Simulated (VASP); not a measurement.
# CaZn2Sb2 in VASP: work function with PBE

Aim: the work function of CaZn2Sb2 with PBE.

Program: VASP 6.6.1. These are calculated values, not measurements. Logs are shortened: lines on timing, memory, paths and dates and some standing lists are left out, and cuts for length are marked.

### Step 1. The cell of the first run

The cell holds a slab with vacuum, 10 atoms: a = 4.441 Å, b = 4.441 Å, c = 27.977 Å, α = 90.00°, β = 90.00°, γ = 120.00°.

### Step 2. Work function, PBE (the (0 0 1) slab of CaZn2Sb2, cut from the database cell, not relaxed)

INCAR

```
SYSTEM = CaZn2Sb2
  PREC = Accurate
  ENCUT = 520
  EDIFF = 1E-6
  ISMEAR = 0
  SIGMA = 0.05
  LREAL = .FALSE.
  LASPH = .TRUE.
  NELM = 60
  ALGO = Normal
  ISIF = 2
  LWAVE = .FALSE.
  LCHARG = .TRUE.
  LDIPOL = .TRUE.
  IDIPOL = 3
  DIPOL = 0.5 0.5 0.500
  GGA = PE
  LELF = .TRUE.
  LVHAR = .TRUE.
  LVACPOTAV = .TRUE.
```

KPOINTS

```
regular mesh
0
G
  7 7 1
  0 0 0
```

POSCAR

```
CaZn2Sb2
1.0
    4.4410005117      0.0000000000      0.0000000000
   -2.2205002558      3.8460192614      0.0000000000
    0.0000000000      0.0000000000     27.9769104000
Zn Sb Ca
4 4 2
Direct
    0.3333333333      0.6666666666      0.2680782078
    0.6666666667      0.3333333334      0.4651303598
    0.3333333333      0.6666666666      0.5348696402
    0.6666666667      0.3333333334      0.7319217922
    0.6666666667      0.3333333334      0.2980122065
    0.3333333333      0.6666666666      0.4351963611
    0.6666666667      0.3333333334      0.5648036389
    0.3333333333      0.6666666666      0.7019877935
    0.0000000000      0.0000000000      0.3666042838
    0.0000000000      0.0000000000      0.6333957162
```

Potentials or basis: VASP PAW PBE potentials, release 64 (Zn, Sb, Ca_sv).

On the command line:

```bash
cat potpaw_PBE.64/Zn/POTCAR potpaw_PBE.64/Sb/POTCAR potpaw_PBE.64/Ca_sv/POTCAR > POTCAR
mpirun -np 1 vasp_std > vasp.out
```

OUTCAR:

```text
SYSTEM = CaZn2Sb2
   PREC = Accurate
   ENCUT = 520
   EDIFF = 1E-6
   ISMEAR = 0
   LREAL = .FALSE.
   LASPH = .TRUE.
   NELM = 60
   ISIF = 2
   GGA = PE

 ion  position               nearest neighbor table
   1  0.333  0.667  0.268-   5 2.70   5 2.70   5 2.70
   2  0.667  0.333  0.465-   6 2.70   6 2.70   6 2.70   7 2.79
   3  0.333  0.667  0.535-   7 2.70   7 2.70   7 2.70   6 2.79
   4  0.667  0.333  0.732-   8 2.70   8 2.70   8 2.70
   5  0.667  0.333  0.298-   1 2.70   1 2.70   1 2.70   9 3.20   9 3.20   9 3.20
   6  0.333  0.667  0.435-   2 2.70   2 2.70   2 2.70   3 2.79   9 3.20   9 3.20   9 3.20
   7  0.667  0.333  0.565-   3 2.70   3 2.70   3 2.70   2 2.79  10 3.20  10 3.20  10 3.20
   8  0.333  0.667  0.702-   4 2.70   4 2.70   4 2.70  10 3.20  10 3.20  10 3.20
   9  0.000  0.000  0.367-   6 3.20   5 3.20   6 3.20   5 3.20   6 3.20   5 3.20
  10  0.000  0.000  0.633-   7 3.20   8 3.20   7 3.20   8 3.20   7 3.20   8 3.20

  LATTYP: Found a hexagonal cell.
 ALAT       =     4.4410005117
 C/A-ratio  =     6.2996863716

  Lattice vectors:

 A1 = (   4.4410005117,   0.0000000000,   0.0000000000)
 A2 = (  -2.2205002558,   3.8460192614,   0.0000000000)
 A3 = (   0.0000000000,   0.0000000000,  27.9769104000)

Analysis of symmetry for initial positions (statically):
=====================================================================
 Subroutine PRICEL returns:
 Original cell was already a primitive cell.

 Routine SETGRP: Setting up the symmetry group for a
 hexagonal supercell.

 Subroutine GETGRP returns: Found 12 space group operations
 (whereof 12 operations were pure point group operations)
 out of a pool of 24 trial point group operations.

The static configuration has the point symmetry D_3d.

Analysis of symmetry for dynamics (positions and initial velocities):
=====================================================================
 Subroutine PRICEL returns:
 Original cell was already a primitive cell.

 Routine SETGRP: Setting up the symmetry group for a
 hexagonal supercell.

 Subroutine GETGRP returns: Found 12 space group operations
 (whereof 12 operations were pure point group operations)
 out of a pool of 24 trial point group operations.

The dynamic configuration has the point symmetry D_3d.

 Subroutine INISYM returns: Found 12 space group operations
 (whereof 12 operations are pure point group operations),
 and found     1 'primitive' translations
[... 106 lines left out ...]
   NUPDOWN=      -1.0000    fix difference up-down
   EMIN   =  10.00;   EMAX   =-10.00  energy-range for DOS
   EFERMI =   0.00;   METHOD = LEGACY
   ISMEAR =     0;   SIGMA  =   0.05  broadening in eV -4-tet -1-fermi 0-gaus
   EFERMI_NEDOS =   21; number of points for ismear=-14 and -15
   IALGO  =     38    algorithm
   IMIX   =      4    mixing-type and parameters
     AMIX     =   0.40;   BMIX     =  1.00
     AMIX_MAG =   1.60;   BMIX_MAG =  1.00
  volume/ion in A,a.u.               =      47.79       322.47
  Fermi-wavevector in a.u.,A,eV,Ry     =   0.931405  1.760099 11.803252  0.867515
  Thomas-Fermi vector in A             =   2.057894
   LORBIT       =      0    0 simple, 1 ext, 2 COOP (PROOUT), +10 PAW based schemes
   GGA     = PE    functional components
   LHFCALC =     F    Hartree Fock is set to
   AEXX    =    0.0000 exact exchange contribution
   IVDW    =     0    specifies the selected vdW correction
   LEPSILON=     F    determine dielectric tensor
   LRPA    =     F    only Hartree local field effects (RPA)
 non-spin polarized calculation
 Gauss-broadening in eV      SIGMA  =   0.05
  energy-cutoff  :      520.00
  volume of cell :      477.85
 maximum number of plane-waves:     12892
 NGX is ok and might be reduce to    36
   NGX = 17   NGY = 17   NGZ =105

 dipolmoment           0.000000      0.000000      0.000000 electrons x Angstroem

 number of electron      87.9999937 magnetization

 dipolmoment           0.000000      0.000000     -0.000000 electrons x Angstroem

 Free energy of the ion-electron system (eV)
  ---------------------------------------------------
  ext. energy  EPLUGINS =         0.00000000
  ---------------------------------------------------
  free energy    TOTEN  =       -28.33722308 eV

  energy without entropy =      -28.33594441  energy(sigma->0) =      -28.33658375

 E-fermi :   0.8530     XC(G=0):  -5.6083

 val. band max:        0.8511730679   @ k =   0.0000   0.0000   0.0000
 cond. band min:       1.1383417245   @ k =   0.4286   0.0000   0.0000
 fundamental gap:      0.2871686566
 Fermi energy:         0.8530251412

 k-point     1 :       0.0000    0.0000    0.0000
  band No.  band energies     occupation
      1     -40.8248      2.00000
      2     -40.8248      2.00000
      3     -21.8764      2.00000
      4     -21.8763      2.00000
      5     -21.8254      2.00000
      6     -21.8254      2.00000
[... 429 lines left out ...]
     51       3.7469      0.00000
     52       3.9011      0.00000

------------------------ aborting loop because EDIFF is reached ----------------------------------------

  FORCE on cell =-STRESS in cart. coord.  units (eV):
  Direction    XX          YY          ZZ          XY          YZ          ZX
  --------------------------------------------------------------------------------------
  -------------------------------------------------------------------------------------
  Total        1.2782259      1.2782259     -0.0904850      0.0000000      0.0000000      0.0000000
  in kB        4.2857433      4.2857433     -0.3033859      0.0000000      0.0000000      0.0000000
  external PRESSURE =       2.7560336 kB  Pullay stress =       0.0000000 kB

 VOLUME and BASIS-vectors are now :
 -----------------------------------------------------------------------------
  energy-cutoff  :      520.00
  volume of cell :      477.85
      direct lattice vectors                 reciprocal lattice vectors
     4.441000512  0.000000000  0.000000000     0.225174484  0.130004549  0.000000000
    -2.220500256  3.846019261  0.000000000     0.000000000  0.260009098  0.000000000
     0.000000000  0.000000000 27.976910400     0.000000000  0.000000000  0.035743761

 POSITION                                       TOTAL-FORCE (eV/Angst)
 -----------------------------------------------------------------------------------
      0.00000      2.56401      7.50000         0.000000      0.000000      0.785636
      2.22050      1.28201     13.01291         0.000000      0.000000     -0.024887
      0.00000      2.56401     14.96400        -0.000000     -0.000000      0.024887
      2.22050      1.28201     20.47691        -0.000000     -0.000000     -0.785636
      2.22050      1.28201      8.33746         0.000000     -0.000000     -0.950969
      0.00000      2.56401     12.17545         0.000000     -0.000000     -0.047212
      2.22050      1.28201     15.80146         0.000000      0.000000      0.047212
      0.00000      2.56401     19.63945        -0.000000     -0.000000      0.950969
      0.00000      0.00000     10.25646         0.000000     -0.000000      0.113805
      0.00000      0.00000     17.72046         0.000000     -0.000000     -0.113805
 -----------------------------------------------------------------------------------
    total drift:                                0.000000     -0.000000     -0.000000

  FREE ENERGIE OF THE ION-ELECTRON SYSTEM (eV)
  ---------------------------------------------------
  free  energy   TOTEN  =       -28.3372230779 eV

  energy  without entropy=      -28.3359444149  energy(sigma->0) =      -28.33658375

 vacuum level on the upper side and lower side of the slab         4.420         4.420
```

It took 4.4 min on 1 thread of Intel Xeon 6975P-C (Granite Rapids), shared host; peak memory 0.68 GiB.

What came out:

* Free energy: -28.3372 eV
* Largest force: 0.951 eV/Å
* Band gap on the k mesh: none (metal or under the smearing width)
* Work function of the upper face: 3.57 eV
* Work function of the lower face: 3.57 eV

Forces in eV/Å, atoms in the order of the input:
```
Zn   0.000  0.000  0.786
Zn   0.000  0.000 -0.025
Zn   0.000  0.000  0.025
Zn   0.000  0.000 -0.786
Sb   0.000  0.000 -0.951
Sb   0.000  0.000 -0.047
Sb   0.000  0.000  0.047
Sb   0.000  0.000  0.951
Ca   0.000  0.000  0.114
Ca   0.000  0.000 -0.114
```
